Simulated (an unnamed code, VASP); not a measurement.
## Cross-check of PbC2 between VASP and the unnamed code

Wanted: the spread between two codes on one cell, functional and k mesh. The cell is invented: As first built, before any earlier steps moved the atoms: it takes the CaC2 structure with some of its atoms replaced by other elements, volume scaled by an estimate. It may not be a known or stable phase. The cell comes out of the VASP series on this material, whose earlier steps may have relaxed, scaled or displaced it; both programs get it as it stands.

Main program and level: unnamed code; plane waves, with VASP 6.6.1 beside it; band structure at r2SCAN-EpsX.

**1. The starting structure**

Symmetry: I4/mmm, No. 139, tetragonal system. The conventional cell has a = 4.128 Å, b = 4.128 Å, c = 6.755 Å, α = 90.00°, β = 90.00°, γ = 90.00°. Nearest to Pb lie 2 C at 2.74 Å. Nearest to C lie 1 C at 1.27 Å and 1 Pb at 2.74 Å. As first built, before any earlier steps moved the atoms: sites of the CaC2 structure (space group 139) filled with other elements, volume scaled by an estimate. Farther neighbours are not listed.

Structure file:

```cif
data_structure
_symmetry_space_group_name_H-M 'I4/mmm'
_symmetry_Int_Tables_number 139
_cell_length_a 4.1284
_cell_length_b 4.1284
_cell_length_c 6.7546
_cell_angle_alpha 90.000
_cell_angle_beta 90.000
_cell_angle_gamma 90.000
_cell_volume 115.12
loop_
_atom_site_label
_atom_site_type_symbol
_atom_site_symmetry_multiplicity
_atom_site_Wyckoff_symbol
_atom_site_fract_x
_atom_site_fract_y
_atom_site_fract_z
_atom_site_occupancy
Pb1 Pb 2 a 0.00000 0.00000 0.00000 1
C1 C 4 e 0.50000 0.50000 0.09404 1
```

**2. The unnamed code: band structure, r2SCAN-EpsX**

The unnamed code runs on its default PAW (the set named soft_2) files.

The same path points are solved in both programs, so levels can be compared one by one.

Contents of input.yaml:

```yaml
crystal:
  lattice:
    - [-2.0641848795, 2.0641848795, 3.3773085415]
    - [2.0641848795, -2.0641848795, 3.3773085415]
    - [2.0641848795, 2.0641848795, -3.3773085415]
  atoms:
    - { symbol: Pb, position: [0.0, 0.0, 0.0] }
    - { symbol: C, position: [0.5940435273, 0.5940435273, 0.0] }
    - { symbol: C, position: [0.4059564727, 0.4059564727, 0.0] }
hamiltonian:
  xc: { exchange: r2scan, correlation: r2scan, exx: { coeff: 0.14 } }
  pseudopotentials: { kind: paw }
kpoints:
  mp_grid: { grid: [5, 5, 5] }
  band_path:
    path:
      - [0.0, 0.0, 0.0]
      - [0.0, 0.0, 0.5]
      - [-0.18678, 0.18678, 0.5]
      - [-0.34339, 0.34339, 0.34339]
      - [-0.13736, 0.13736, 0.13736]
      - [0.0, 0.0, 0.0]
      - [0.5, 0.5, -0.5]
      - [0.34339, 0.65661, -0.34339]
      - [0.0, 0.5, 0.0]
      - [0.25, 0.25, 0.25]
      - [0.5, 0.5, -0.18678]
      - [0.5, 0.5, -0.5]
      - [0.25, 0.25, 0.25]
    npoints: 1
scf:
  occupations: { method: gaussian, width: 0.02 }
  n_extra_bands: 7
output:
  forces: true
  stress: true
  eigenvalues: true
  write_density: true
  write_potential: true
  elf: true
  volumetric_format: npy
```

On the command line:

```console
dft run input.yaml --threads 4 --pin off --max-ram 9216MiB --backend cpu --events-out ev --progress --plain --runs-dir out
```

Numbers of over 12 decimals in the logs are rounded to 6 here.

The program printed:

```text
Warning: output.stress: scf.convergence.dr2_threshold = 1e-7 eV (the SCF's general default) is looser than the 3e-10 eV advised for a printed stress (1e-10 eV for each atom of the cell: 3). What an SCF threshold leaves in a stress goes as its square root, and in the free energy as the threshold itself, and one threshold admits the most on a small cell: [figures from the program's tests cut] Set scf.convergence.dr2_threshold to 3e-10 eV or tighter. The threshold is an SCF's pass mark: one that does not reach it within its budget of iterations ends unconverged, or closes short of it on a stop that the run arms, and scf.convergence.dr2_threshold's page says what that costs each kind of run
Warning: output.stress: scf.exx.energy_threshold = 1e-6 eV is looser than the 3e-8 eV advised for a stress under a hybrid functional (1e-8 eV for each atom of the cell: 3). Every SCF of the exchange loop can meet its threshold on dr2 while the loop round them stops early: no threshold on dr2 bounds what that leaves in the stress. Set scf.exx.energy_threshold to 3e-8 eV or tighter. The threshold is the loop's pass mark: a loop that does not reach it within its budget of cycles ends unconverged, and scf.exx.energy_threshold's page has the law
scf.n_extra_bands = 7 over 11 filled bands (N_el = 22.0): the run solves 18 bands
Engine: dft, x86_64-unknown-linux-gnu
Pseudopotentials: kind: paw
Pseudopotential: Pb, paw, valence charge 14, recommended cutoff 500 eV (meta_gga), Pb.paw
Pseudopotential: C, paw, valence charge 4, recommended cutoff 500 eV (meta_gga), C.paw
Functional definition: unnamed
  parameter a_1 = 0.14
  exchange = (1 - a_1)*r2scan_x + a_1*exact_x
  correlation = r2scan_c
Crystal: 3 atoms, lattice volume = 57.561 Å³
Basis set: ecut = 500 eV, 1477 PW (Γ), exchange–correlation on 144×144×144 points (64 copies of the dense FFT grid, shifted against one another)
Bands: 18, of which v1, the nominal top of the filled ones, is band 11 counted from 1 (10 counted from 0)
Symmetry: 16 space group operations
Space group: I4/mmm (ITA 139), of the structure as read, at distance tolerance 3.9e-5 Å
k-points: 18 of 125
Non-local potential: Pb, projectors of the file, l = 0: 2, l = 1: 2, l = 2: 2, l = 3: 2
Non-local potential: C, projectors of the file, l = 0: 2, l = 1: 2, l = 2: 1
PAW form: soft (Blöchl's): semilocal exchange-correlation on the pseudo side does not see the compensation charge
PAW frozen core: Pb, regenerated for the run's functional, and the local potential with it (the file was generated under x = pbe(κ = 0.804, μ = 0.219515), c = pbe(β = 0.066725))
PAW frozen core: C, regenerated for the run's functional, and the local potential with it (the file was generated under x = pbe(κ = 0.804, μ = 0.219515), c = pbe(β = 0.066725))
PAW one-centre angular grid: Pb, 590 points (default); XC on 160 Gauss nodes
PAW one-centre angular grid: C, 302 points (default); XC on 239 of its mesh's 2573 points in the sphere
Initial density: superposition of atomic densities (neutral atoms: chi_scale 0, normalization atom), corrected by the library's trained network
Initial wavefunctions: pseudopotential atomic-orbital guess
Functional: x = r2scan, c = r2scan; τ floored in thin density (d = 2e-4 eV/Å³), warm-up for x = 0.86 r2scan + 0.14 exact, c = r2scan; τ floored in thin density (d = 2e-4 eV/Å³)
SCF iter   1: F=—  HF=-12420.644150 eV  |F-HF|=—  |Δ(HF+E_count)|=         —  Δρ=6.23e-3  dr2=1.08e-2  dr2_τ=2.56e-1  ethr=1.77e-3  ⟨swp⟩=11.3  Hψ=1565  notcnv=0
preconditioner: auto → none  [insulator: Δε(μ)=2.447 eV  Ē_g=17.488 eV  σ=0.020 eV  W_gap=1.00  n_scr=14 (ndim 8)  ℏωp=23.0 eV  f_vac=0.007  D(μ)=0.00/eV (n_scr^D=0)]
SCF iter   2: F=—  HF=-12420.646413 eV  |F-HF|=—  |Δ(HF+E_count)|=   2.26e-3  Δρ=3.01e-3  dr2=1.87e-3  dr2_τ=1.19e-4  ethr=4.91e-5  ⟨swp⟩=4.7  Hψ=1008  notcnv=0  defer=6
iter 3 solved again at ethr=5.60e-7 eV; its pass at ethr=8.48e-6 eV (dr2=1.23e-4 eV) is discarded
SCF iter   3: F=-12420.644944 eV  HF=-12420.645039 eV  |F-HF|=9.45e-5  |Δ(HF+E_count)|=   1.37e-3  Δρ=7.75e-4  dr2=1.28e-4  dr2_τ=1.18e-5  ethr=5.60e-7  ⟨swp⟩=3.3  Hψ=1254  notcnv=0  defer=1
SCF 1 stopped early in 3 iterations: F = -12420.644944 eV  dr2 = 1.28e-4
  greatest PAW one-centre occupation: 0.982 electrons in one spin orbital (limit 2), on the Pb atom at site 0 (counted from 0), in its partial waves of l = 2
Initial density: handed on by an earlier stage of this run
Initial wavefunctions: those handed on with the density
Functional: x = 0.86 r2scan + 0.14 exact, c = r2scan; τ floored in thin density (d = 2e-4 eV/Å³)
Frozen-core exchange: fock
SCF iter   1: F=—  HF=-12418.924798 eV  |F-HF|=—  |Δ(HF+E_count)|=         —  Δρ=2.64e-3  dr2=2.18e-3  dr2_τ=8.57e-5  ethr=5.80e-6  ⟨swp⟩=5.7  Hψ=1435  notcnv=0
preconditioner: auto → none  [insulator: Δε(μ)=3.183 eV  Ē_g=18.876 eV  σ=0.020 eV  W_gap=1.00  n_scr=14 (ndim 8)  ℏωp=23.0 eV  f_vac=0.009  D(μ)=0.00/eV (n_scr^D=0)]
SCF iter   2: F=—  HF=-12418.924506 eV  |F-HF|=—  |Δ(HF+E_count)|=   2.92e-4  Δρ=5.82e-4  dr2=2.00e-4  dr2_τ=1.09e-5  ethr=5.80e-6  ⟨swp⟩=3.0  Hψ=726  notcnv=0
SCF iter   3: F=—  HF=-12418.925654 eV  |F-HF|=—  |Δ(HF+E_count)|=   1.15e-3  Δρ=3.17e-4  dr2=3.82e-5  dr2_τ=8.46e-7  ethr=5.13e-7  ⟨swp⟩=4.1  Hψ=787  notcnv=0
SCF iter   4: F=—  HF=-12418.925655 eV  |F-HF|=—  |Δ(HF+E_count)|=   1.48e-6  Δρ=6.81e-5  dr2=3.22e-6  dr2_τ=3.49e-7  ethr=1.66e-7  ⟨swp⟩=2.7  Hψ=557  notcnv=0
SCF iter   5: F=—  HF=-12418.925667 eV  |F-HF|=—  |Δ(HF+E_count)|=   1.17e-5  Δρ=4.97e-5  dr2=1.15e-6  dr2_τ=7.93e-8  ethr=9.15e-9  ⟨swp⟩=4.1  Hψ=845  notcnv=0
SCF iter   6: F=-12418.925667 eV  HF=-12418.925667 eV  |F-HF|=1.90e-9  |Δ(HF+E_count)|=   1.23e-7  Δρ=7.73e-6  dr2=7.58e-8  dr2_τ=1.13e-9  ethr=4.97e-9  ⟨swp⟩=3.0  Hψ=602  notcnv=0
SCF 2 converged in 6 iterations: F = -12418.925667 eV  dr2 = 7.58e-8
  Residual-converged pass: ⟨swp⟩=3.9  Hψ=759  notcnv=0  max |occ|·‖R‖ = 6.4e-6 eV (tolerance 6.7e-6 eV)  dr2=7.61e-8  dr2_τ=1.37e-9  dr2_onsite=3.57e-9  max |Δocc| = 0.0e0
  greatest PAW one-centre occupation: 0.983 electrons in one spin orbital (limit 2), on the Pb atom at site 0 (counted from 0), in its partial waves of l = 2
hybrid outer 1: dexx = +1.074e-3 eV, tail = 6.50e-7 eV
Frozen-core exchange: fock
SCF iter   1: F=—  HF=-12418.925660 eV  |F-HF|=—  |Δ(HF+E_count)|=         —  Δρ=1.62e-5  dr2=9.47e-8  dr2_τ=5.61e-9  ethr=1.48e-8  ⟨swp⟩=5.9  Hψ=969  notcnv=0
preconditioner: auto → none  [insulator: Δε(μ)=3.190 eV  Ē_g=18.869 eV  σ=0.020 eV  W_gap=1.00  n_scr=14 (ndim 8)  ℏωp=23.0 eV  f_vac=0.009  D(μ)=0.00/eV (n_scr^D=0)]
SCF iter   2: F=—  HF=-12418.925660 eV  |F-HF|=—  |Δ(HF+E_count)|=   9.87e-9  Δρ=7.35e-6  dr2=1.14e-8  dr2_τ=4.86e-10  ethr=3.99e-10  ⟨swp⟩=3.0  Hψ=642  notcnv=0
SCF iter   3: F=—  HF=-12418.925660 eV  |F-HF|=—  |Δ(HF+E_count)|=   1.44e-8  Δρ=3.10e-6  dr2=4.94e-9  dr2_τ=3.21e-10  ethr=4.83e-11  ⟨swp⟩=4.1  Hψ=757  notcnv=0  defer=1
SCF iter   4: F=-12418.925660 eV  HF=-12418.925660 eV  |F-HF|=2.18e-10  |Δ(HF+E_count)|=   1.32e-9  Δρ=1.15e-6  dr2=6.06e-10  dr2_τ=4.12e-11  ethr=2.11e-11  ⟨swp⟩=3.5  Hψ=609  notcnv=0  defer=1
SCF 3 converged in 4 iterations: F = -12418.925660 eV  dr2 = 6.06e-10
  Residual-converged pass: ⟨swp⟩=3.7  Hψ=742  notcnv=0  max |occ|·‖R‖ = 5.1e-7 eV (tolerance 5.4e-7 eV)  dr2=6.25e-10  dr2_τ=4.53e-11  dr2_onsite=2.93e-11  max |Δocc| = 0.0e0
hybrid outer 2: dexx = +7.605e-9 eV, tail = 1.40e-9 eV, Δε = 7.27e-4 eV (about 3.95e-5 eV left of the loop's levels), ΔF = 3.63e-4 eV/Å (tail 1.10e-4)
NSCF: frozen V_eff on 13 k-points
hybrid SCF converged: 2 outer / 10 inner (+3 warm-up), last move |dexx| = 7.61e-9 eV, tail = 1.40e-9 eV
Stability not checked: this state was not tested for a lower state beside it, because the functional holds exact exchange (a hybrid, or Hartree-Fock), whose exchange loop this test does not read (fock_operator; see scf.lower_state_search)
Free energy (F): -12418.925660 eV
Frozen-core exchange: fock
Harris-Foulkes:  -12418.925660 eV  (|F-HF|=2.18e-10)
Internal energy: -12418.925660 eV  (E = F + TS)
E sigma→0 (E₀):  -12418.925660 eV
Fermi energy:    7.228259 eV
--- Per-component energies (eV) ---
  E_band       = -120.923994
  E_kinetic    = 454.049183
  E_local      = -1395.207780  (includes V_loc(G=0)·N_el)
  E_nonlocal   = 405.608091
  E_hartree    = 519.271585
  E_xc         = -262.352330
  E_vxc        = -235.615426  (∫ρ·V_xc dr)
  E_exx        = -31.978950  (= α·E_x^exact, valence–valence)
  E_paw        = -10634.745490  (= ΣΔE_a)
  E_vpaw       = -338.626793  (= ΣTr[D̂ρ^β])
  E_aug_tail   = 0.000024  (compensation charges beyond the density's cutoff)
  E_vtau       = 14.283380  (kinetic-family band-sum trace: ∫τ·v_τ [+ j·A + Jᵃ·Aᵃ] dr)
  E_ewald      = -1474.466534
  E_core_change = 0.896541  (= ΣΔE_core)
  E_smearing   = -0.000000  (= −TS)
  E_closure    = 0.000000  (closes the sum)
  Σ components = -12418.925660   (vs F -12418.925660, Δ=-1.82e-12)
--- Forces (eV/Å), atoms counted from 1 ---
  atom   1  Pb    -0.00000000     0.00000000     0.00000000
  atom   2  C      0.00000000     0.00000000    -1.07059101
  atom   3  C     -0.00000000     0.00000000     1.07059101
  max |Σ_I F_I| component: 2.22e-16 eV/Å
--- Stress (GPa, compression-positive) ---
       -1.014366       0.000000      -0.000000
        0.000000      -1.014366      -0.000000
       -0.000000      -0.000000      -4.661189
  P = ⅓ Tr σ = -2.2300 GPa (-22.300 kbar)
--- Band table (eV; the first three rows and the last of 18) ---
  k-point 0: bands = [... 7 lower, 1.3742, 3.2228, 3.2228, 5.5549, 10.7560, 10.8981, 10.8981, 12.5602, ... 3 higher]
  k-point 1: bands = [... 7 lower, 1.0267, 2.8525, 3.8072, 5.5243, 9.9768, 9.9793, 10.0350, 11.8537, ... 3 higher]
  k-point 2: bands = [... 7 lower, 0.4579, 1.7032, 2.2460, 5.0531, 9.1272, 11.1878, 11.4792, 11.8692, ... 3 higher]
  k-point 17: bands = [... 7 lower, -0.9446, 2.6407, 3.0164, 4.7176, 11.0859, 11.1738, 12.0838, 12.9392, ... 3 higher]
```

Elapsed: 32 s, on 4 threads of Intel Xeon 6975P-C (Granite Rapids), shared host; peak memory 1.5 GiB; 1.9 min of CPU time.

In the SCF lines HF is the Harris–Foulkes energy and dr2 the Hartree energy of the density residual, in eV; the loop may stop once dr2 is under the threshold and the program's other checks hold. Hψ counts applications of the Hamiltonian.

(Continued in part 2 of 2.)

[Lines on the potential files, build, host, timing and source positions are cut from VASP's logs without a mark.]

[Logs are printed without paths, hosts, clocks, repeated set-up lines and the standing remarks that a program may print on its own settings, such as how far it seeks lower states.]

[Hosts, paths, dates, database ids (printed as entryN), source tags and the programs' standing remarks are cut or masked in the printed files.]
